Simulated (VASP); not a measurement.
# MnIr (P4/mmm) in VASP: single point with PBEsol

Aim: the single point of MnIr with PBEsol.

Program: VASP 6.6.1. These are calculated values, not measurements. Logs are shortened: lines on timing, memory, paths and dates and some standing lists are left out, and cuts for length are marked.

## Step 1: The cell of the first run

It takes space group P4/mmm (No. 123, tetragonal). Conventional cell: a = 2.726 Å, b = 2.726 Å, c = 3.643 Å, α = 90.00°, β = 90.00°, γ = 90.00°. Within 3.5 Å of Mn (site symmetry 4/mmm) lie 8 Ir at 2.65 Å and 4 Mn at 2.73 Å. Ir (site symmetry 4/mmm) has 8 Mn at 2.65 Å and 4 Ir at 2.73 Å within 3.5 Å.

## Step 2: Single point, PBEsol

The input, INCAR:

```
SYSTEM = MnIr
PREC = Accurate
ENCUT = 520
EDIFF = 1E-6
ISMEAR = -1
SIGMA = 0.03
LREAL = .FALSE.
LASPH = .TRUE.
NELM = 60
ALGO = Normal
ISIF = 2
LWAVE = .FALSE.
LCHARG = .FALSE.
GGA = PS
NBANDS = 30
```

The input, KPOINTS:

```
Automatic mesh
0
G
  10 13 7
  0 0 0
```

The input, POSCAR:

```
MnIr
1.0
    0.0000000000      0.0000000000      3.6430000000
    2.7258966415      0.0000000000      0.0000000000
    0.0000000000      5.4517932830      0.0000000000
Mn Ir
2 2
Direct
    0.5000000000      0.5000000000      0.2500000000
    0.5000000000      0.5000000000      0.7500000000
    0.0000000000      0.0000000000      0.0000000000
    0.0000000000      0.0000000000      0.5000000000
```

Potentials or basis: VASP PAW PBE potentials, release 64 (Mn_pv, Ir).

Command:

```sh
cat potpaw_PBE.64/Mn_pv/POTCAR potpaw_PBE.64/Ir/POTCAR > POTCAR
mpirun -np 1 vasp_std > vasp.out
```

OUTCAR:

```text
SYSTEM = MnIr
   PREC = Accurate
   ENCUT = 520
   EDIFF = 1E-6
   ISMEAR = -1
   LREAL = .FALSE.
   LASPH = .TRUE.
   NELM = 60
   ISIF = 2
   GGA = PS

 ion  position               nearest neighbor table
   1  0.500  0.500  0.250-   3 2.65   4 2.65   3 2.65   4 2.65   3 2.65   4 2.65   3 2.65   4 2.65
                             2 2.73   2 2.73
   2  0.500  0.500  0.750-   3 2.65   4 2.65   3 2.65   4 2.65   3 2.65   4 2.65   3 2.65   4 2.65
                             1 2.73   1 2.73
   3  0.000  0.000  0.000-   1 2.65   2 2.65   1 2.65   2 2.65   1 2.65   2 2.65   1 2.65   2 2.65
                             4 2.73   4 2.73
   4  0.000  0.000  0.500-   1 2.65   2 2.65   1 2.65   2 2.65   1 2.65   2 2.65   1 2.65   2 2.65
                             3 2.73   3 2.73

  LATTYP: Found a simple orthorhombic cell.
 ALAT       =     2.7258966415
 B/A-ratio  =     1.3364409877
 C/A-ratio  =     2.0000000000

  Lattice vectors:

 A1 = (  -2.7258966415,   0.0000000000,   0.0000000000)
 A2 = (   0.0000000000,   0.0000000000,   3.6430000000)
 A3 = (   0.0000000000,   5.4517932830,   0.0000000000)

Analysis of symmetry for initial positions (statically):
=====================================================================
 Subroutine PRICEL returns following result:

  LATTYP: Found a simple tetragonal cell.
 ALAT       =     2.7258966415
 C/A-ratio  =     1.3364409877

  Lattice vectors:

 A1 = (   2.7258966415,   0.0000000000,   0.0000000000)
 A2 = (   0.0000000000,   2.7258966415,   0.0000000000)
 A3 = (   0.0000000000,   0.0000000000,   3.6430000000)

   2 primitive cells build up your supercell.

 Routine SETGRP: Setting up the symmetry group for a
 simple orthorhombic supercell.

 Subroutine GETGRP returns: Found  8 space group operations
 (whereof  8 operations were pure point group operations)
 out of a pool of  8 trial point group operations.

The static configuration has the point symmetry D_2h.

Analysis of symmetry for dynamics (positions and initial velocities):
=====================================================================
 Subroutine PRICEL returns following result:

  LATTYP: Found a simple tetragonal cell.
 ALAT       =     2.7258966415
 C/A-ratio  =     1.3364409877

  Lattice vectors:

 A1 = (   2.7258966415,   0.0000000000,   0.0000000000)
 A2 = (   0.0000000000,   2.7258966415,   0.0000000000)
 A3 = (   0.0000000000,   0.0000000000,   3.6430000000)

   2 primitive cells build up your supercell.

 Routine SETGRP: Setting up the symmetry group for a
 simple orthorhombic supercell.

 Subroutine GETGRP returns: Found  8 space group operations
 (whereof  8 operations were pure point group operations)
 out of a pool of  8 trial point group operations.

The dynamic configuration has the point symmetry D_2h.

 Subroutine INISYM returns: Found  8 space group operations
 (whereof  8 operations are pure point group operations),
 and found     2 'primitive' translations

----------------------------------------------------------------------------------------

                                     Primitive cell

  volume of cell :      27.0694

  direct lattice vectors                    reciprocal lattice vectors
     2.725896641  0.000000000  0.000000000     0.366851767  0.000000000  0.000000000
     0.000000000  2.725896641  0.000000000     0.000000000  0.366851767  0.000000000
     0.000000000  0.000000000  3.643000000     0.000000000  0.000000000  0.274499039

  length of vectors
     2.725896641  2.725896641  3.643000000     0.366851767  0.366851767  0.274499039

  position of ions in fractional coordinates (direct lattice)
     0.500000000  0.500000000  0.500000000
     0.000000000  0.000000000  0.000000000

  ion indices of the primitive-cell ions
   primitive index   ion index
                 1           1
                 2           3

----------------------------------------------------------------------------------------

 KPOINTS: Automatic mesh

Automatic generation of k-mesh.
 Grid dimensions read from file:
 generate k-points for:   10   13    7

 Generating k-lattice:

  Cartesian coordinates                     Fractional coordinates (reciprocal lattice)
     0.000000000  0.000000000  0.027449904     0.100000000  0.000000000  0.000000000
     0.028219367  0.000000000  0.000000000     0.000000000  0.076923077  0.000000000
     0.000000000  0.026203698  0.000000000     0.000000000  0.000000000  0.142857143

  Length of vectors
     0.027449904  0.028219367  0.026203698

  Shift w.r.t. Gamma in fractional coordinates (k-lattice)
     0.000000000  0.000000000  0.000000000

 Subroutine IBZKPT returns following result:
 ===========================================

 Found    168 irreducible k-points:

 Following reciprocal coordinates:
            Coordinates               Weight
  0.000000  0.000000  0.000000      1.000000
  0.100000  0.000000  0.000000      2.000000
  0.200000  0.000000  0.000000      2.000000
  0.300000  0.000000  0.000000      2.000000
  0.400000  0.000000  0.000000      2.000000
  0.500000  0.000000  0.000000      1.000000
[... 16 lines left out ...]
  0.400000  0.230769  0.000000      4.000000
  0.500000  0.230769  0.000000      2.000000
 [... further k-points ...]
   k-points           NKPTS =    168   k-points in BZ     NKDIM =    168   number of bands    NBANDS=     30
   number of dos      NEDOS =    301   number of ions     NIONS =      4
   total plane-waves  NPLWV =  23520
   dimension x,y,z NGX =    28 NGY =   20 NGZ =   42
   dimension x,y,z NGXF=    56 NGYF=   40 NGZF=   84
   ions per type =               2   2
   NGX,Y,Z   is equivalent  to a cutoff of  12.78, 12.20, 12.81 a.u.
   NGXF,Y,Z  is equivalent  to a cutoff of  25.56, 24.40, 25.61 a.u.
 SYSTEM =  MnIr
   PREC   = accura    normal or accurate (medium, high low for compatibility)
   ISTART =      0    job   : 0-new  1-cont  2-samecut
   ICHARG =      2    charge: 1-file 2-atom 10-const
   ISPIN  =      1    spin polarized calculation?
   LNONCOLLINEAR =      F non collinear calculations
   LSORBIT =      F    spin-orbit coupling
   LASPH  =      T    aspherical Exc in radial PAW
   ENCUT  =  520.0 eV  38.22 Ry    6.18 a.u.   6.77  5.07 10.14*2*pi/ulx,y,z
   NELM   =     60;   NELMIN=  2; NELMDL= -5     # of ELM steps
   EDIFF  = 0.1E-05   stopping-criterion for ELM
   LREAL  =      F    real-space projection
   EDIFFG = 0.1E-04   stopping-criterion for IOM
   NSW    =      0    number of steps for IOM
   IBRION =     -1    ionic relax: 0-MD 1-quasi-New 2-CG
   NFREE  =      0    steps in history (QN), initial steepest desc. (CG)
   ISIF   =      2    stress and relaxation
   ISYM   =      2    0-nonsym 1-usesym 2-fastsym
   POTIM  = 0.5000    time-step for ionic-motion
   TEBEG  =    0.0;   TEEND  =   0.0 temperature during run
   PSTRESS=    0.0 pullay stress
   NELECT =      44.0000    total number of electrons
   NUPDOWN=      -1.0000    fix difference up-down
   EMIN   =  10.00;   EMAX   =-10.00  energy-range for DOS
   EFERMI =   0.00;   METHOD = LEGACY
   ISMEAR =    -1;   SIGMA  =   0.03  broadening in eV -4-tet -1-fermi 0-gaus
   EFERMI_NEDOS =   21; number of points for ismear=-14 and -15
   IALGO  =     38    algorithm
   IMIX   =      4    mixing-type and parameters
     AMIX     =   0.40;   BMIX     =  1.00
     AMIX_MAG =   1.60;   BMIX_MAG =  1.00
  volume/ion in A,a.u.               =      13.53        91.34
  Fermi-wavevector in a.u.,A,eV,Ry     =   1.527764  2.887056 31.756873  2.334064
  Thomas-Fermi vector in A             =   2.635616
   LORBIT       =      0    0 simple, 1 ext, 2 COOP (PROOUT), +10 PAW based schemes
   GGA     = PS    functional components
   LHFCALC =     F    Hartree Fock is set to
   AEXX    =    0.0000 exact exchange contribution
   IVDW    =     0    specifies the selected vdW correction
   LEPSILON=     F    determine dielectric tensor
   LRPA    =     F    only Hartree local field effects (RPA)
 non-spin polarized calculation
  energy-cutoff  :      520.00
  volume of cell :       54.14
 maximum number of plane-waves:      1478
 NGX is ok and might be reduce to    28
   NGX = 13   NGY = 11   NGZ = 21

 number of electron      43.9999976 magnetization

 Free energy of the ion-electron system (eV)
  ---------------------------------------------------
  ext. energy  EPLUGINS =         0.00000000
  ---------------------------------------------------
  free energy    TOTEN  =       -39.09706492 eV

  energy without entropy =      -39.07595252  energy(sigma->0) =      -39.08650872

 E-fermi :   8.9840     XC(G=0): -13.6361

 val. band max:        8.9824825221   @ k =   0.5000   0.2308   0.2857
 cond. band min:       8.9847131205   @ k =   0.0000   0.1538   0.4286
 fundamental gap:      0.0022305985
 Fermi energy:         8.9839905143

 k-point     1 :       0.0000    0.0000    0.0000
  band No.  band energies     occupation
      1     -39.0204      2.00000
      2     -39.0133      2.00000
      3     -39.0022      2.00000
      4     -38.8698      2.00000
      5     -38.8603      2.00000
      6     -38.8575      2.00000
[... 22 lines left out ...]
     29      12.1908      0.00000
     30      12.2083      0.00000

 k-point     2 :       0.1000    0.0000    0.0000
  band No.  band energies     occupation
      1     -39.0200      2.00000
      2     -39.0143      2.00000
      3     -39.0023      2.00000
      4     -38.8699      2.00000
      5     -38.8604      2.00000
      6     -38.8574      2.00000
[... 22 lines left out ...]
     29      11.6214      0.00000
     30      12.1531      0.00000

 k-point     3 :       0.2000    0.0000    0.0000
  band No.  band energies     occupation
      1     -39.0188      2.00000
      2     -39.0171      2.00000
      3     -39.0026      2.00000
      4     -38.8701      2.00000
      5     -38.8606      2.00000
      6     -38.8573      2.00000
[... 682 lines left out ...]
     29      13.2524      0.00000
     30      13.3417      0.00000

 k-point    24 :       0.5000    0.2308    0.0000
  band No.  band energies     occupation
      1     -39.0150      2.00000
      2     -39.0098      2.00000
      3     -38.9981      2.00000
      4     -38.9391      2.00000
      5     -38.9253      2.00000
      6     -38.8552      2.00000
[... 22 lines left out ...]
     29      13.4722      0.00000
     30      13.5290      0.00000

 [... further k-points ...]

------------------------ aborting loop because EDIFF is reached ----------------------------------------

  FORCE on cell =-STRESS in cart. coord.  units (eV):
  Direction    XX          YY          ZZ          XY          YZ          ZX
  --------------------------------------------------------------------------------------
  -------------------------------------------------------------------------------------
  Total       -9.8804151     -9.9693502     -7.0526823      0.0000000      0.0000000      0.0000000
  in kB     -292.4003163   -295.0322538   -208.7165894      0.0000000      0.0000000      0.0000000
  external PRESSURE =    -265.3830532 kB  Pullay stress =       0.0000000 kB

 VOLUME and BASIS-vectors are now :
 -----------------------------------------------------------------------------
  energy-cutoff  :      520.00
  volume of cell :       54.14
      direct lattice vectors                 reciprocal lattice vectors
     0.000000000  0.000000000  3.643000000     0.000000000  0.000000000  0.274499039
     2.725896641  0.000000000  0.000000000     0.366851767  0.000000000  0.000000000
     0.000000000  5.451793283  0.000000000     0.000000000  0.183425884  0.000000000

 POSITION                                       TOTAL-FORCE (eV/Angst)
 -----------------------------------------------------------------------------------
      1.36295      1.36295      1.82150        -0.000000      0.000000      0.000000
      1.36295      4.08884      1.82150        -0.000000     -0.000000      0.000000
      0.00000      0.00000      0.00000         0.000000     -0.000000     -0.000000
      0.00000      2.72590      0.00000         0.000000     -0.000000     -0.000000
 -----------------------------------------------------------------------------------
    total drift:                                0.000000      0.000000      0.000000

  FREE ENERGIE OF THE ION-ELECTRON SYSTEM (eV)
  ---------------------------------------------------
  free  energy   TOTEN  =       -39.0970649237 eV

  energy  without entropy=      -39.0759525192  energy(sigma->0) =      -39.08650872
```

It took 5.1 min on 1 thread of Intel Xeon 8259CL, shared host; peak memory 0.35 GiB.

Results:

| Quantity | Value |
| --- | --- |
| Free energy | -39.0971 eV |
| Pressure | -26.5 GPa |
| Band gap on the k mesh | zero (bands 22 and 23 overlap by 1.44 eV) |

Stress tensor (GPa, compression positive):
```
-29.24   0.00   0.00
  0.00 -29.50   0.00
  0.00   0.00 -20.87
```

Caveat: the cell stands under tension; the PAW data sets were made with another functional, which shifts forces and pressure a little; spin-orbit coupling is left out, which moves the levels of the heavy elements; the run has no spin polarisation. Spin polarisation is off, so any magnetic state and its effect on volume and gap are missing.
